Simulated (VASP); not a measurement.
# Ac (Fm-3m) in VASP: further runs

The runs below take Ac through single point, with PBEsol, LDA.

Everything below comes from runs of VASP 6.6.1. Logs are shortened: lines on timing, memory, paths and dates and some standing lists are left out, and cuts for length are marked.

## (1) The cell of the first run

Symmetry: Fm-3m, No. 225, cubic system. The conventional cell has a = 5.381 Å, b = 5.381 Å, c = 5.381 Å, α = 90.00°, β = 90.00°, γ = 90.00°. Ac (site symmetry m-3m) has 12 Ac at 3.80 Å within 5.0 Å.

## (2) Single point, PBEsol (38.95 Å³/atom)

The input, INCAR:

```
ALGO     = Normal         # electronic algorithm
EDIFF    = 1E-6           # SCF threshold, eV
ENCUT    = 500            # plane-wave cutoff, eV
GGA      = PS             # functional
GGA_COMPAT= False        
ISIF     = 2              # what is computed and relaxed
ISMEAR   = -1             # smearing method
LASPH    = True           # aspherical terms in the spheres
LCHARG   = True           # write CHGCAR
LELF     = True           # ELF
LMAXMIX  = 6              # l up to which the mixer works
LREAL    = False          # projectors in reciprocal space
LVHAR    = True         
LWAVE    = False          # write WAVECAR
NBANDS   = 12             # bands
NELM     = 200            # most SCF steps
PREC     = Accurate       # precision mode
SIGMA    = 0.05           # smearing width, eV
```

The input, KPOINTS:

```
k-points
0
Gamma
  9 9 9
```

The input, POSCAR:

```
Ac
1.0
    0.0000000000      2.6904447968      2.6904447968
    2.6904447968      0.0000000000      2.6904447968
    2.6904447968      2.6904447968      0.0000000000
Ac
1
Direct
    0.0000000000      0.0000000000      0.0000000000
```

Potentials or basis: VASP PAW PBE potentials, release 64 (Ac).

Command:

```bash
> cat potpaw_PBE.64/Ac/POTCAR > POTCAR
> mpirun -np 1 vasp_std > vasp.out
```

OUTCAR:

```text
EDIFF = 1E-6
   ENCUT = 500
   GGA = PS
   ISIF = 2
   ISMEAR = -1
   LASPH = True
   LREAL = False
   NELM = 200
   PREC = Accurate

 ion  position               nearest neighbor table
   1  0.000  0.000  0.000-

  LATTYP: Found a face centered cubic cell.
 ALAT       =     5.3808895936

  Lattice vectors:

 A1 = (   0.0000000000,   2.6904447968,   2.6904447968)
 A2 = (   2.6904447968,   0.0000000000,   2.6904447968)
 A3 = (   2.6904447968,   2.6904447968,   0.0000000000)

Analysis of symmetry for initial positions (statically):
=====================================================================
 Subroutine PRICEL returns:
 Original cell was already a primitive cell.

 Routine SETGRP: Setting up the symmetry group for a
 face centered cubic supercell.

 Subroutine GETGRP returns: Found 48 space group operations
 (whereof 48 operations were pure point group operations)
 out of a pool of 48 trial point group operations.

The static configuration has the point symmetry O_h .

Analysis of symmetry for dynamics (positions and initial velocities):
=====================================================================
 Subroutine PRICEL returns:
 Original cell was already a primitive cell.

 Routine SETGRP: Setting up the symmetry group for a
 face centered cubic supercell.

 Subroutine GETGRP returns: Found 48 space group operations
 (whereof 48 operations were pure point group operations)
 out of a pool of 48 trial point group operations.

The dynamic configuration has the point symmetry O_h .

 Subroutine INISYM returns: Found 48 space group operations
 (whereof 48 operations are pure point group operations),
 and found     1 'primitive' translations

----------------------------------------------------------------------------------------

                                     Primitive cell

  volume of cell :      38.9495

  direct lattice vectors                    reciprocal lattice vectors
     0.000000000  2.690444797  2.690444797    -0.185842876  0.185842876  0.185842876
     2.690444797  0.000000000  2.690444797     0.185842876 -0.185842876  0.185842876
     2.690444797  2.690444797  0.000000000     0.185842876  0.185842876 -0.185842876

  length of vectors
     3.804863520  3.804863520  3.804863520     0.321889304  0.321889304  0.321889304

  position of ions in fractional coordinates (direct lattice)
     0.000000000  0.000000000  0.000000000

  ion indices of the primitive-cell ions
   primitive index   ion index
                 1           1

----------------------------------------------------------------------------------------

 KPOINTS: k-points

Automatic generation of k-mesh.
 Grid dimensions read from file:
 generate k-points for:    9    9    9

 Generating k-lattice:

  Cartesian coordinates                     Fractional coordinates (reciprocal lattice)
    -0.020649208  0.020649208  0.020649208     0.111111111  0.000000000  0.000000000
     0.020649208 -0.020649208  0.020649208     0.000000000  0.111111111  0.000000000
     0.020649208  0.020649208 -0.020649208     0.000000000  0.000000000  0.111111111

  Length of vectors
     0.035765478  0.035765478  0.035765478

  Shift w.r.t. Gamma in fractional coordinates (k-lattice)
     0.000000000  0.000000000  0.000000000

 Subroutine IBZKPT returns following result:
 ===========================================

 Found     35 irreducible k-points:

 Following reciprocal coordinates:
            Coordinates               Weight
  0.000000  0.000000  0.000000      1.000000
  0.111111  0.000000  0.000000      8.000000
  0.222222  0.000000  0.000000      8.000000
  0.333333  0.000000  0.000000      8.000000
  0.444444  0.000000  0.000000      8.000000
  0.111111  0.111111  0.000000      6.000000
[... 16 lines left out ...]
 -0.333333  0.333333  0.000000     12.000000
  0.444444  0.444444  0.000000      6.000000
 [... further k-points ...]
   k-points           NKPTS =     35   k-points in BZ     NKDIM =     35   number of bands    NBANDS=     12
   number of dos      NEDOS =    301   number of ions     NIONS =      1
   total plane-waves  NPLWV =  21952
   dimension x,y,z NGX =    28 NGY =   28 NGZ =   28
   dimension x,y,z NGXF=    56 NGYF=   56 NGZF=   56
   ions per type =               1
   NGX,Y,Z   is equivalent  to a cutoff of  12.23, 12.23, 12.23 a.u.
   NGXF,Y,Z  is equivalent  to a cutoff of  24.47, 24.47, 24.47 a.u.
 SYSTEM =  unknown system
   PREC   = accura    normal or accurate (medium, high low for compatibility)
   ISTART =      0    job   : 0-new  1-cont  2-samecut
   ICHARG =      2    charge: 1-file 2-atom 10-const
   ISPIN  =      1    spin polarized calculation?
   LNONCOLLINEAR =      F non collinear calculations
   LSORBIT =      F    spin-orbit coupling
   LASPH  =      T    aspherical Exc in radial PAW
   ENCUT  =  500.0 eV  36.75 Ry    6.06 a.u.   6.94  6.94  6.94*2*pi/ulx,y,z
   NELM   =    200;   NELMIN=  2; NELMDL= -5     # of ELM steps
   EDIFF  = 0.1E-05   stopping-criterion for ELM
   LREAL  =      F    real-space projection
   EDIFFG = 0.1E-04   stopping-criterion for IOM
   NSW    =      0    number of steps for IOM
   IBRION =     -1    ionic relax: 0-MD 1-quasi-New 2-CG
   NFREE  =      0    steps in history (QN), initial steepest desc. (CG)
   ISIF   =      2    stress and relaxation
   ISYM   =      2    0-nonsym 1-usesym 2-fastsym
   POTIM  = 0.5000    time-step for ionic-motion
   TEBEG  =    0.0;   TEEND  =   0.0 temperature during run
   PSTRESS=    0.0 pullay stress
   NELECT =      11.0000    total number of electrons
   NUPDOWN=      -1.0000    fix difference up-down
   EMIN   =  10.00;   EMAX   =-10.00  energy-range for DOS
   EFERMI =   0.00;   METHOD = LEGACY
   ISMEAR =    -1;   SIGMA  =   0.05  broadening in eV -4-tet -1-fermi 0-gaus
   EFERMI_NEDOS =   21; number of points for ismear=-14 and -15
   IALGO  =     38    algorithm
   IMIX   =      4    mixing-type and parameters
     AMIX     =   0.40;   BMIX     =  1.00
     AMIX_MAG =   1.60;   BMIX_MAG =  1.00
  volume/ion in A,a.u.               =      38.95       262.84
  Fermi-wavevector in a.u.,A,eV,Ry     =   1.074084  2.029725 15.696453  1.153657
  Thomas-Fermi vector in A             =   2.209902
   LORBIT       =      0    0 simple, 1 ext, 2 COOP (PROOUT), +10 PAW based schemes
   GGA     = PS    functional components
   LHFCALC =     F    Hartree Fock is set to
   AEXX    =    0.0000 exact exchange contribution
   IVDW    =     0    specifies the selected vdW correction
   LEPSILON=     F    determine dielectric tensor
   LRPA    =     F    only Hartree local field effects (RPA)
 non-spin polarized calculation
  energy-cutoff  :      500.00
  volume of cell :       38.95
 maximum number of plane-waves:      1002
   NGX = 13   NGY = 13   NGZ = 13

 number of electron      11.0000000 magnetization

 Free energy of the ion-electron system (eV)
  ---------------------------------------------------
  ext. energy  EPLUGINS =         0.00000000
  ---------------------------------------------------
  free energy    TOTEN  =        -4.47057785 eV

  energy without entropy =       -4.45592662  energy(sigma->0) =       -4.46325223

 E-fermi :   7.1658     XC(G=0): -10.1151

 val. band max:        7.1563923353   @ k =  -0.3333   0.3333   0.1111
 cond. band min:       7.1926321488   @ k =  -0.4444   0.2222   0.0000
 fundamental gap:      0.0362398135
 Fermi energy:         7.1658164206

 k-point     1 :       0.0000    0.0000    0.0000
  band No.  band energies     occupation
      1     -28.1772      2.00000
      2      -7.0142      2.00000
      3      -7.0142      2.00000
      4      -7.0142      2.00000
      5       2.8874      2.00000
      6       8.8356      0.00000
      7       8.8356      0.00000
      8       8.8356      0.00000
      9       9.7092      0.00000
     10      11.3631      0.00000
     11      11.3631      0.00000
     12      11.3631      0.00000

 k-point     2 :       0.1111    0.0000    0.0000
  band No.  band energies     occupation
      1     -28.1579      2.00000
      2      -7.2965      2.00000
      3      -7.0451      2.00000
      4      -7.0451      2.00000
      5       3.3502      2.00000
      6       8.1396      0.00000
      7       8.9629      0.00000
      8       8.9629      0.00000
      9      10.5354      0.00000
     10      10.8253      0.00000
     11      10.8253      0.00000
     12      11.2824      0.00000

 k-point     3 :       0.2222    0.0000    0.0000
  band No.  band energies     occupation
      1     -28.1084      2.00000
      2      -7.9316      2.00000
      3      -7.1218      2.00000
      4      -7.1218      2.00000
      5       4.3148      2.00000
      6       7.7621      0.00001
      7       9.0646      0.00000
      8       9.0646      0.00000
      9      10.4812      0.00000
     10      10.5687      0.00000
     11      10.5687      0.00000
     12      12.1039      0.00000

 k-point     4 :       0.3333    0.0000    0.0000
  band No.  band energies     occupation
      1     -28.0513      2.00000
      2      -8.5563      2.00000
      3      -7.2068      2.00000
      4      -7.2068      2.00000
      5       4.8239      2.00000
      6       8.5356      0.00000
      7       8.8123      0.00000
      8       8.8123      0.00000
      9      10.0737      0.00000
     10      11.0309      0.00000
     11      11.0309      0.00000
     12      13.0211      0.00000

 k-point     5 :       0.4444    0.0000    0.0000
  band No.  band energies     occupation
      1     -28.0134      2.00000
      2      -8.9243      2.00000
      3      -7.2611      2.00000
      4      -7.2611      2.00000
      5       4.8475      2.00000
      6       8.5884      0.00000
      7       8.5884      0.00000
      8       9.3928      0.00000
      9      10.3053      0.00000
     10      11.5314      0.00000
     11      11.5314      0.00000
     12      13.3771      0.00000
[... 228 lines left out ...]
      1     -27.9779      2.00000
      2      -8.6505      2.00000
      3      -7.7331      2.00000
      4      -7.6194      2.00000
      5       5.2520      2.00000
      6       6.0112      2.00000
      7       9.3739      0.00000
      8      10.8878      0.00000
      9      11.4084      0.00000
     10      11.9468      0.00000
     11      12.7494      0.00000
     12      12.9586      0.00000

 k-point    22 :      -0.4444    0.3333    0.0000
  band No.  band energies     occupation
      1     -27.9607      2.00000
      2      -8.6287      2.00000
      3      -8.0454      2.00000
      4      -7.5888      2.00000
      5       5.4671      2.00000
      6       6.7104      1.99978
      7       9.2258      0.00000
      8      10.5919      0.00000
      9      10.9932      0.00000
     10      11.6411      0.00000
     11      12.7817      0.00000
     12      13.2138      0.00000

 k-point    23 :      -0.3333    0.3333    0.0000
  band No.  band energies     occupation
      1     -27.9663      2.00000
      2      -8.3823      2.00000
      3      -8.3566      2.00000
      4      -7.4780      2.00000
      5       5.9079      2.00000
      6       7.5326      0.00130
      7       8.6779      0.00000
      8      10.1400      0.00000
      9      10.3825      0.00000
     10      11.0393      0.00000
     11      12.8212      0.00000
     12      12.9387      0.00000

 k-point    24 :       0.4444    0.4444    0.0000
  band No.  band energies     occupation
      1     -27.9596      2.00000
      2      -8.7937      2.00000
      3      -7.7043      2.00000
      4      -7.7043      2.00000
      5       4.8456      2.00000
      6       5.5998      2.00000
      7      10.6589      0.00000
      8      11.4823      0.00000
      9      11.4823      0.00000
     10      11.9701      0.00000
     11      13.0308      0.00000
     12      13.0312      0.00000

 [... further k-points ...]

------------------------ aborting loop because EDIFF is reached ----------------------------------------

  FORCE on cell =-STRESS in cart. coord.  units (eV):
  Direction    XX          YY          ZZ          XY          YZ          ZX
  --------------------------------------------------------------------------------------
  -------------------------------------------------------------------------------------
  Total        0.6250469      0.6250469      0.6250469      0.0000000      0.0000000      0.0000000
  in kB       25.7111174     25.7111174     25.7111174      0.0000000      0.0000000      0.0000000
  external PRESSURE =      25.7111174 kB  Pullay stress =       0.0000000 kB

 VOLUME and BASIS-vectors are now :
 -----------------------------------------------------------------------------
  energy-cutoff  :      500.00
  volume of cell :       38.95
      direct lattice vectors                 reciprocal lattice vectors
     0.000000000  2.690444797  2.690444797    -0.185842876  0.185842876  0.185842876
     2.690444797  0.000000000  2.690444797     0.185842876 -0.185842876  0.185842876
     2.690444797  2.690444797  0.000000000     0.185842876  0.185842876 -0.185842876

 POSITION                                       TOTAL-FORCE (eV/Angst)
 -----------------------------------------------------------------------------------
      0.00000      0.00000      0.00000         0.000000      0.000000      0.000000
 -----------------------------------------------------------------------------------
    total drift:                                0.000000      0.000000      0.000000

  FREE ENERGIE OF THE ION-ELECTRON SYSTEM (eV)
  ---------------------------------------------------
  free  energy   TOTEN  =        -4.4705778514 eV

  energy  without entropy=       -4.4559266168  energy(sigma->0) =       -4.46325223
```

It took 38 s on 1 thread of Intel Xeon 8259CL, shared host; peak memory 0.18 GiB.

Results:

- Free energy: -4.4706 eV
- Pressure: 2.6 GPa
- Band gap on the k mesh: zero (an odd number of electrons rules out a gap without spin polarisation)

Levels at points of the mesh, in eV from the Fermi level:
```csv
k point,band 1,band 2,band 3,band 4,band 5,band 6,band 7,band 8,band 9,band 10
"(0.00, 0.00, 0.00)",-35.34,-14.18,-14.18,-14.18,-4.28,1.67,1.67,1.67,2.54,4.20
```

Caveat: the PAW data sets were made with another functional, which shifts forces and pressure a little; spin-orbit coupling is left out, which moves the levels of the heavy elements.

## (3) Single point, PBEsol (39.70 Å³/atom)

This run uses another cell than the first one, of 39.70 Å³/atom.

The input, INCAR:

```
SYSTEM = Ac
ALGO     = Normal         ! electronic algorithm
EDIFF    = 1E-6           ! SCF threshold, eV
ENCUT    = 500            ! plane-wave cutoff, eV
GGA      = PS             ! functional
GGA_COMPAT= .FALSE.      
ISIF     = 2              ! what is computed and relaxed
ISMEAR   = -1             ! smearing method
LASPH    = .TRUE.         ! aspherical terms in the spheres
LCHARG   = .TRUE.         ! write CHGCAR
LELF     = .TRUE.         ! ELF
LMAXMIX  = 6              ! l up to which the mixer works
LREAL    = .FALSE.        ! projectors in reciprocal space
LVHAR    = .TRUE.       
LWAVE    = .FALSE.        ! write WAVECAR
NBANDS   = 12             ! bands
NELM     = 200            ! most SCF steps
PREC     = Accurate       ! precision mode
SIGMA    = 0.05           ! smearing width, eV
```

The input, KPOINTS:

```
k-points
0
G
  9 9 9
  0 0 0
```

The input, POSCAR:

```
Ac
1.0
    0.0000000000      2.7075818499      2.7075818499
    2.7075818499      0.0000000000      2.7075818499
    2.7075818499      2.7075818499      0.0000000000
Ac
1
Direct
    0.0000000000      0.0000000000      0.0000000000
```

Potentials or basis: VASP PAW PBE potentials, release 64 (Ac).

Command:

```bash
> cat potpaw_PBE.64/Ac/POTCAR > POTCAR
> mpirun -np 1 vasp_std > vasp.out
```

OUTCAR:

```text
SYSTEM = Ac
   EDIFF = 1E-6
   ENCUT = 500
   GGA = PS
   ISIF = 2
   ISMEAR = -1
   LASPH = .TRUE.
   LREAL = .FALSE.
   NELM = 200
   PREC = Accurate

 ion  position               nearest neighbor table
   1  0.000  0.000  0.000-

  LATTYP: Found a face centered cubic cell.
 ALAT       =     5.4151636998

  Lattice vectors:

 A1 = (   0.0000000000,   2.7075818499,   2.7075818499)
 A2 = (   2.7075818499,   0.0000000000,   2.7075818499)
[... 538 lines left out ...]
     12      12.8226      0.00000

 [... further k-points ...]

------------------------ aborting loop because EDIFF is reached ----------------------------------------

  FORCE on cell =-STRESS in cart. coord.  units (eV):
  Direction    XX          YY          ZZ          XY          YZ          ZX
  --------------------------------------------------------------------------------------
  -------------------------------------------------------------------------------------
  Total        0.4892564      0.4892564      0.4892564      0.0000000      0.0000000      0.0000000
  in kB       19.7456913     19.7456913     19.7456913      0.0000000      0.0000000      0.0000000
  external PRESSURE =      19.7456913 kB  Pullay stress =       0.0000000 kB

 VOLUME and BASIS-vectors are now :
 -----------------------------------------------------------------------------
  energy-cutoff  :      500.00
  volume of cell :       39.70
      direct lattice vectors                 reciprocal lattice vectors
     0.000000000  2.707581850  2.707581850    -0.184666624  0.184666624  0.184666624
     2.707581850  0.000000000  2.707581850     0.184666624 -0.184666624  0.184666624
     2.707581850  2.707581850  0.000000000     0.184666624  0.184666624 -0.184666624

 POSITION                                       TOTAL-FORCE (eV/Angst)
 -----------------------------------------------------------------------------------
      0.00000      0.00000      0.00000         0.000000     -0.000000      0.000000
 -----------------------------------------------------------------------------------
    total drift:                                0.000000      0.000000      0.000000

  FREE ENERGIE OF THE ION-ELECTRON SYSTEM (eV)
  ---------------------------------------------------
  free  energy   TOTEN  =        -4.4811341563 eV

  energy  without entropy=       -4.4660252456  energy(sigma->0) =       -4.47357970
```

stdout:

```text
POSCAR found type information on POSCAR Ac
 POSCAR found :  1 types and       1 ions
 scaLAPACK will be used
 -----------------------------------------------------------------------------
|                                                                             |
|                                                                             |
|     You enforced a specific xc type in the INCAR file but a different       |
|     I HOPE YOU KNOW WHAT YOU ARE DOING!                                     |
|                                                                             |
 -----------------------------------------------------------------------------

 LDA part: xc-table for (Slater+PW92), standard interpolation
 POSCAR, INCAR and KPOINTS ok, starting setup
 FFT: planning ... GRIDC
 FFT: planning ... GRID_SOFT
 FFT: planning ... GRID
 WAVECAR not read
 entering main loop
```

Run time: 37 s. Hardware: 1 thread of Intel Xeon 8259CL, shared host; peak memory 0.17 GiB.

What came out:

```
Free energy            : -4.4811 eV
Pressure               : 2.0 GPa
Band gap on the k mesh : zero (an odd number of electrons rules out a gap without spin polarisation)
```

Levels at points of the mesh, in eV from the Fermi level:
```csv
k point,band 2,band 3,band 4,band 5,band 6,band 7,band 8,band 9
"(0.00, 0.00, 0.00)",-14.24,-14.24,-14.24,-4.27,1.66,1.66,1.66,2.58
```

Caveat: the PAW data sets were made with another functional, which shifts forces and pressure a little; spin-orbit coupling is left out, which moves the levels of the heavy elements.

[end of part 1 of 2]

The gap in the log of VASP goes by the Fermi energy; the results here count the filled bands.